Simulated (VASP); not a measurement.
# Be3Rh (P1) in VASP: a series of runs

Be3Rh is run at these levels: PBEsol; tasks: single point.

Everything below comes from runs of VASP 6.6.1. Logs are shortened: lines on timing, memory, paths and dates and some standing lists are left out, and cuts for length are marked.

## 1. The cell of the first run

The typed cell holds 4 atoms: a = 4.290 Å, b = 4.225 Å, c = 4.288 Å, α = 135.21°, β = 136.25°, γ = 65.11°.

## 2. Single point, PBEsol

The input, INCAR:

```
SYSTEM = Be3Rh
  PREC = Accurate
  ENCUT = 600
  EDIFF = 1E-6
  ISMEAR = 0
  SIGMA = 0.1
  LREAL = .FALSE.
  LASPH = .TRUE.
  NELM = 120
  ALGO = Normal
  ISIF = 2
  LWAVE = .FALSE.
  LCHARG = .FALSE.
  GGA = PS
  NBANDS = 18
  GGA_COMPAT = .FALSE.
```

The input, KPOINTS:

```
regular mesh
0
G
  4 4 4
  0 0 0
```

The input, POSCAR:

```
Be3Rh
1.0
   -1.6838194847      1.5989958480      3.6072162136
    1.5804457943     -1.6172582395      3.5693945404
    1.6635924832      1.5970312379     -3.6153316367
Be Rh
3 1
Direct
    0.7501101054      0.2770666151      0.5157210836
    0.2159627900      0.7516048215      0.4740557342
    0.4613311752      0.4942332134      0.0051632420
    0.0167364677      0.0189249690     -0.0258438529
```

Potentials or basis: VASP PAW PBE potentials, release 64 (Be, Rh_pv).

On the command line:

```bash
> cat potpaw_PBE.64/Be/POTCAR potpaw_PBE.64/Rh_pv/POTCAR > POTCAR
> mpirun -np 1 vasp_std > vasp.out
```

OUTCAR:

```text
SYSTEM = Be3Rh
   PREC = Accurate
   ENCUT = 600
   EDIFF = 1E-6
   ISMEAR = 0
   LREAL = .FALSE.
   LASPH = .TRUE.
   NELM = 120
   ISIF = 2
   GGA = PS

 ion  position               nearest neighbor table
   1  0.750  0.277  0.516-   2 2.17   3 2.22   4 2.26   3 2.27   2 2.27   4 2.28   2 2.31   2 2.36
                             4 2.45   4 2.66
   2  0.216  0.752  0.474-   1 2.17   4 2.24   4 2.25   1 2.27   3 2.31   3 2.31   1 2.31   1 2.36
                             4 2.56   4 2.62
   3  0.461  0.494  0.005-   4 2.22   1 2.22   4 2.25   1 2.27   2 2.31   2 2.31   4 2.38   4 2.40

   4  0.017  0.019  0.974-   3 2.22   2 2.24   3 2.25   2 2.25   1 2.26   1 2.28   3 2.38   3 2.40
                             1 2.45   2 2.56   2 2.62   1 2.66

  LATTYP: Found a triclinic cell.
 ALAT       =     3.2444265586
 B/A-ratio  =     1.4124841287
 C/A-ratio  =     2.3431580297
 COS(alpha) =     0.0055051625
 COS(beta)  =     0.6187886584
 COS(gamma) =     0.7167086574

  Lattice vectors:

 A1 = (  -3.2440382775,   0.0202270016,   0.0459370963)
 A2 = (  -3.2642652790,   3.2162540875,   0.0378216732)
 A3 = (  -4.7840300688,  -4.7545689307,  -3.5072265979)

Analysis of symmetry for initial positions (statically):
=====================================================================
 Subroutine PRICEL returns:
 Original cell was already a primitive cell.

 Routine SETGRP: Setting up the symmetry group for a
 triclinic supercell.

 Subroutine GETGRP returns: Found  1 space group operations
 (whereof  1 operations were pure point group operations)
 out of a pool of  2 trial point group operations.

The static configuration has the point symmetry C_1 .

Analysis of symmetry for dynamics (positions and initial velocities):
=====================================================================
 Subroutine PRICEL returns:
 Original cell was already a primitive cell.

 Routine SETGRP: Setting up the symmetry group for a
 triclinic supercell.

 Subroutine GETGRP returns: Found  1 space group operations
 (whereof  1 operations were pure point group operations)
 out of a pool of  2 trial point group operations.

The dynamic configuration has the point symmetry C_1 .

 Subroutine INISYM returns: Found  1 space group operations
 (whereof  1 operations are pure point group operations),
 and found     1 'primitive' translations

[... 99 lines left out ...]
   LREAL  =      F    real-space projection
   EDIFFG = 0.1E-04   stopping-criterion for IOM
   NSW    =      0    number of steps for IOM
   IBRION =     -1    ionic relax: 0-MD 1-quasi-New 2-CG
   NFREE  =      0    steps in history (QN), initial steepest desc. (CG)
   ISIF   =      2    stress and relaxation
   ISYM   =      2    0-nonsym 1-usesym 2-fastsym
   POTIM  = 0.5000    time-step for ionic-motion
   TEBEG  =    0.0;   TEEND  =   0.0 temperature during run
   PSTRESS=    0.0 pullay stress
   NELECT =      21.0000    total number of electrons
   NUPDOWN=      -1.0000    fix difference up-down
   EMIN   =  10.00;   EMAX   =-10.00  energy-range for DOS
   EFERMI =   0.00;   METHOD = LEGACY
   ISMEAR =     0;   SIGMA  =   0.10  broadening in eV -4-tet -1-fermi 0-gaus
   EFERMI_NEDOS =   21; number of points for ismear=-14 and -15
   IALGO  =     38    algorithm
   IMIX   =      4    mixing-type and parameters
     AMIX     =   0.40;   BMIX     =  1.00
     AMIX_MAG =   1.60;   BMIX_MAG =  1.00
  volume/ion in A,a.u.               =       9.30        62.75
  Fermi-wavevector in a.u.,A,eV,Ry     =   1.353076  2.556943 24.909751  1.830815
  Thomas-Fermi vector in A             =   2.480362
   LORBIT       =      0    0 simple, 1 ext, 2 COOP (PROOUT), +10 PAW based schemes
   GGA     = PS    functional components
   LHFCALC =     F    Hartree Fock is set to
   AEXX    =    0.0000 exact exchange contribution
   IVDW    =     0    specifies the selected vdW correction
   LEPSILON=     F    determine dielectric tensor
   LRPA    =     F    only Hartree local field effects (RPA)
 non-spin polarized calculation
 Gauss-broadening in eV      SIGMA  =   0.10
  energy-cutoff  :      600.00
  volume of cell :       37.19
 maximum number of plane-waves:      1258
 NGX is ok and might be reduce to    36
   NGX = 17   NGY = 17   NGZ = 17

 number of electron      20.9999999 magnetization

 Free energy of the ion-electron system (eV)
  ---------------------------------------------------
  ext. energy  EPLUGINS =         0.00000000
  ---------------------------------------------------
  free energy    TOTEN  =       -21.61547420 eV

  energy without entropy =      -21.60658133  energy(sigma->0) =      -21.61102777

 E-fermi :   8.1763     XC(G=0): -11.9167

 val. band max:        8.1543261412   @ k =  -0.2500   0.2500   0.0000
 cond. band min:       8.1856579971   @ k =  -0.0000   0.0000   0.2500
 fundamental gap:      0.0313318559
 Fermi energy:         8.1763160550

 k-point     1 :       0.0000    0.0000    0.0000
  band No.  band energies     occupation
      1     -38.0753      2.00000
      2     -37.9754      2.00000
      3     -37.9602      2.00000
      4      -1.4007      2.00000
      5       3.9489      2.00000
      6       4.0497      2.00000
[... 481 lines left out ...]
      5       2.2582      2.00000
      6       3.2948      2.00000
[... 10 lines left out ...]
     17      18.9347      0.00000
     18      19.8336      0.00000

 [... further k-points ...]

------------------------ aborting loop because EDIFF is reached ----------------------------------------

  FORCE on cell =-STRESS in cart. coord.  units (eV):
  Direction    XX          YY          ZZ          XY          YZ          ZX
  --------------------------------------------------------------------------------------
  -------------------------------------------------------------------------------------
  Total        1.0810080      1.0677902      1.1860055      0.5541603      0.0951272      0.8869705
  in kB       46.5653010     45.9959316     51.0881555     23.8709061      4.0976798     38.2069793
  external PRESSURE =      47.8831294 kB  Pullay stress =       0.0000000 kB

 VOLUME and BASIS-vectors are now :
 -----------------------------------------------------------------------------
  energy-cutoff  :      600.00
  volume of cell :       37.19
      direct lattice vectors                 reciprocal lattice vectors
    -1.683819485  1.598995848  3.607216214     0.003938508  0.313269376  0.140195452
     1.580445794 -1.617258239  3.569394540     0.310308810  0.002329065  0.143817233
     1.663592483  1.597031238 -3.615331637     0.310295634  0.314865644  0.005270817

 POSITION                                       TOTAL-FORCE (eV/Angst)
 -----------------------------------------------------------------------------------
      0.03279      1.57496      1.83027        -0.392463     -0.443370      0.497935
      1.61286     -0.11313      1.74793         0.077925      0.345890      1.084575
      0.01290     -0.05339      3.40957        -0.687353     -0.014255      0.131601
      1.62233      1.55191     -3.39397         1.001890      0.111735     -1.714111
 -----------------------------------------------------------------------------------
    total drift:                                0.000263      0.000044     -0.000376

  FREE ENERGIE OF THE ION-ELECTRON SYSTEM (eV)
  ---------------------------------------------------
  free  energy   TOTEN  =       -21.6154742005 eV

  energy  without entropy=      -21.6065813309  energy(sigma->0) =      -21.61102777
```

OSZICAR:

```text
N       E                     dE             d eps       ncg     rms          rms(c)
DAV:   1     0.143297810421E+03    0.14330E+03   -0.11694E+04  1304   0.126E+03
DAV:   2    -0.199446413022E+02   -0.16324E+03   -0.15903E+03  1364   0.342E+02
DAV:   3    -0.235085925640E+02   -0.35640E+01   -0.35270E+01  1814   0.529E+01
DAV:   4    -0.235328623223E+02   -0.24270E-01   -0.24236E-01  1510   0.425E+00
DAV:   5    -0.235331833186E+02   -0.32100E-03   -0.32097E-03  1636   0.508E-01    0.161E+01
DAV:   6    -0.227461540537E+02    0.78703E+00   -0.17908E+01  1380   0.374E+01    0.651E+00
DAV:   7    -0.216449033577E+02    0.11013E+01   -0.32245E+00  1344   0.196E+01    0.171E+00
DAV:   8    -0.216247080573E+02    0.20195E-01   -0.94225E-02  1506   0.211E+00    0.115E+00
DAV:   9    -0.216157083599E+02    0.89997E-02   -0.18689E-02  1584   0.124E+00    0.164E-01
DAV:  10    -0.216154923686E+02    0.21599E-03   -0.13838E-03  1500   0.388E-01    0.534E-02
DAV:  11    -0.216154736696E+02    0.18699E-04   -0.86025E-05  1554   0.846E-02    0.139E-02
DAV:  12    -0.216154742005E+02   -0.53088E-06   -0.50156E-06  1520   0.222E-02
   1 F= -.21615474E+02 E0= -.21611028E+02  d E =-.889287E-02
```

Run time: 22 s. Hardware: 1 thread of Intel Xeon 8481C, shared host; peak memory 0.22 GiB.

Results:

```yaml
Free_energy: -21.6155 eV
Pressure: 4.8 GPa
Largest_force: 1.989 eV/Å
Band_gap_on_the_k_mesh: zero (an odd number of electrons rules out a gap without spin polarisation)
```

Forces in eV/Å, atoms in the order of the input:
```
Be  -0.392 -0.443  0.498
Be   0.078  0.346  1.085
Be  -0.687 -0.014  0.132
Rh   1.002  0.112 -1.714
```

Stress tensor (GPa, compression positive):
```
4.66 2.39 3.82
2.39 4.60 0.41
3.82 0.41 5.11
```

Caveat: the k points lie up to 0.54 Å⁻¹ apart, too coarse for converged energies and pressures of a metal; the PAW data sets were made with another functional, which shifts forces and pressure a little.

## 3. Single point, PBEsol

The input, INCAR:

```
SYSTEM = Be3Rh
  PREC = Accurate
  ENCUT = 600
  EDIFF = 1E-6
  ISMEAR = 0
  SIGMA = 0.1
  LREAL = .False.
  LASPH = .True.
  NELM = 120
  ALGO = Normal
  ISIF = 2
  LWAVE = .False.
  LCHARG = .True.
  GGA = PS
  LELF = .True.
  LVHAR = .True.
  NBANDS = 18
  GGA_COMPAT = .False.
```

The input, KPOINTS:

```
Automatic mesh
0
Gamma
  6 6 8
  0 0 0
```

POSCAR is that of step 2.

Potentials or basis: VASP PAW PBE potentials, release 64 (Be, Rh_pv).

On the command line:

```bash
> cat potpaw_PBE.64/Be/POTCAR potpaw_PBE.64/Rh_pv/POTCAR > POTCAR
> mpirun -np 1 vasp_std > vasp.out
```

OUTCAR:

```text
SYSTEM = Be3Rh
   PREC = Accurate
   ENCUT = 600
   EDIFF = 1E-6
   ISMEAR = 0
   LREAL = .False.
   LASPH = .True.
   NELM = 120
   ISIF = 2
   GGA = PS

 ion  position               nearest neighbor table
   1  0.750  0.277  0.516-   2 2.17   3 2.22   4 2.26   3 2.27   2 2.27   4 2.28   2 2.31   2 2.36
                             4 2.45   4 2.66
   2  0.216  0.752  0.474-   1 2.17   4 2.24   4 2.25   1 2.27   3 2.31   3 2.31   1 2.31   1 2.36
                             4 2.56   4 2.62
   3  0.461  0.494  0.005-   4 2.22   1 2.22   4 2.25   1 2.27   2 2.31   2 2.31   4 2.38   4 2.40

[... 713 lines left out ...]
  --------------------------------------------------------------------------------------
  -------------------------------------------------------------------------------------
  Total        1.0264553      0.9662119      1.1427786      0.5846342      0.0364124      0.7919585
  in kB       44.2153971     41.6203656     49.2261194     25.1835943      1.5684938     34.1142562
  external PRESSURE =      45.0206274 kB  Pullay stress =       0.0000000 kB

 VOLUME and BASIS-vectors are now :
 -----------------------------------------------------------------------------
  energy-cutoff  :      600.00
  volume of cell :       37.19
      direct lattice vectors                 reciprocal lattice vectors
    -1.683819485  1.598995848  3.607216214     0.003938508  0.313269376  0.140195452
     1.580445794 -1.617258239  3.569394540     0.310308810  0.002329065  0.143817233
     1.663592483  1.597031238 -3.615331637     0.310295634  0.314865644  0.005270817

 POSITION                                       TOTAL-FORCE (eV/Angst)
 -----------------------------------------------------------------------------------
      0.03279      1.57496      1.83027        -0.424425     -0.441380      0.536036
      1.61286     -0.11313      1.74793         0.091572      0.349392      1.112426
      0.01290     -0.05339      3.40957        -0.675441      0.000982      0.061308
      1.62233      1.55191     -3.39397         1.008294      0.091005     -1.709771
 -----------------------------------------------------------------------------------
    total drift:                                0.000287      0.000045     -0.000227

  FREE ENERGIE OF THE ION-ELECTRON SYSTEM (eV)
  ---------------------------------------------------
  free  energy   TOTEN  =       -21.6160977670 eV

  energy  without entropy=      -21.6121167325  energy(sigma->0) =      -21.61410725
```

OSZICAR:

```text
N       E                     dE             d eps       ncg     rms          rms(c)
DAV:   1     0.143081420922E+03    0.14308E+03   -0.11685E+04  5328   0.126E+03
DAV:   2    -0.198880086737E+02   -0.16297E+03   -0.15843E+03  5598   0.342E+02
DAV:   3    -0.234723105572E+02   -0.35843E+01   -0.35457E+01  7284   0.529E+01
DAV:   4    -0.234974450867E+02   -0.25135E-01   -0.25114E-01  6168   0.437E+00
DAV:   5    -0.234978082992E+02   -0.36321E-03   -0.36318E-03  6840   0.530E-01    0.161E+01
DAV:   6    -0.226420815867E+02    0.85573E+00   -0.17926E+01  5670   0.370E+01    0.639E+00
DAV:   7    -0.216395156019E+02    0.10026E+01   -0.34807E+00  5526   0.195E+01    0.170E+00
DAV:   8    -0.216235113494E+02    0.16004E-01   -0.68904E-02  6178   0.179E+00    0.101E+00
DAV:   9    -0.216162420631E+02    0.72693E-02   -0.12358E-02  6612   0.894E-01    0.138E-01
DAV:  10    -0.216160995877E+02    0.14248E-03   -0.96610E-04  6060   0.303E-01    0.375E-02
DAV:  11    -0.216160980867E+02    0.15010E-05   -0.55463E-05  6608   0.653E-02    0.166E-02
DAV:  12    -0.216160977670E+02    0.31971E-06   -0.29533E-06  5884   0.205E-02
   1 F= -.21616098E+02 E0= -.21614107E+02  d E =-.398103E-02
```

stdout:

```text
POSCAR found type information on POSCAR BeRh
 POSCAR found :  2 types and       4 ions
 scaLAPACK will be used
 -----------------------------------------------------------------------------
|                                                                             |
|                                                                             |
|     You enforced a specific xc type in the INCAR file but a different       |
|     I HOPE YOU KNOW WHAT YOU ARE DOING!                                     |
|                                                                             |
 -----------------------------------------------------------------------------

 LDA part: xc-table for (Slater+PW92), standard interpolation
 POSCAR, INCAR and KPOINTS ok, starting setup
 FFT: planning ... GRIDC
 FFT: planning ... GRID_SOFT
 FFT: planning ... GRID
 WAVECAR not read
 entering main loop
```

It took 1.8 min on 1 thread of Intel Xeon 8481C, shared host; peak memory 0.28 GiB.

Results:

```yaml
Free_energy: -21.6161 eV
Pressure: 4.5 GPa
Largest_force: 1.987 eV/Å
Band_gap_on_the_k_mesh: zero (an odd number of electrons rules out a gap without spin polarisation)
```

Forces on the atoms (eV/Å):
```
Be  -0.424 -0.441  0.536
Be   0.092  0.349  1.112
Be  -0.675  0.001  0.061
Rh   1.008  0.091 -1.710
```

Levels at points of the mesh, in eV from the Fermi level:
```tsv
k point	band 7	band 8	band 9	band 10	band 11	band 12	band 13	band 14	band 15	band 16
(0.00, 0.00, 0.00)	-3.68	-3.52	-2.02	-1.14	4.17	4.35	4.71	5.07	5.91	7.13
(0.50, 0.00, 0.00)	-3.79	-2.97	-2.64	-0.88	-0.57	2.84	4.94	6.28	7.46	8.68
(0.00, 0.50, 0.00)	-3.64	-3.10	-2.48	-1.24	-0.84	2.67	4.47	6.81	7.66	9.14
(0.50, 0.50, 0.00)	-3.96	-3.20	-2.65	-1.82	-1.06	0.41	4.96	5.54	6.64	7.25
(0.00, 0.00, 0.50)	-3.84	-3.04	-2.69	-1.99	-1.07	0.42	4.86	5.32	6.80	7.33
(0.50, 0.00, 0.50)	-3.72	-3.10	-2.52	-0.92	-0.62	2.94	5.10	6.68	7.23	8.93
(0.00, 0.50, 0.50)	-3.72	-3.11	-2.65	-0.71	-0.50	2.81	4.30	6.63	7.36	8.67
(0.50, 0.50, 0.50)	-2.59	-2.52	-2.36	-1.98	0.11	0.36	7.50	7.87	8.93	9.17
```

Caveat: the cell stands under pressure; the PAW data sets were made with another functional, which shifts forces and pressure a little.

The gap in the log of VASP goes by the Fermi energy; the results here count the filled bands.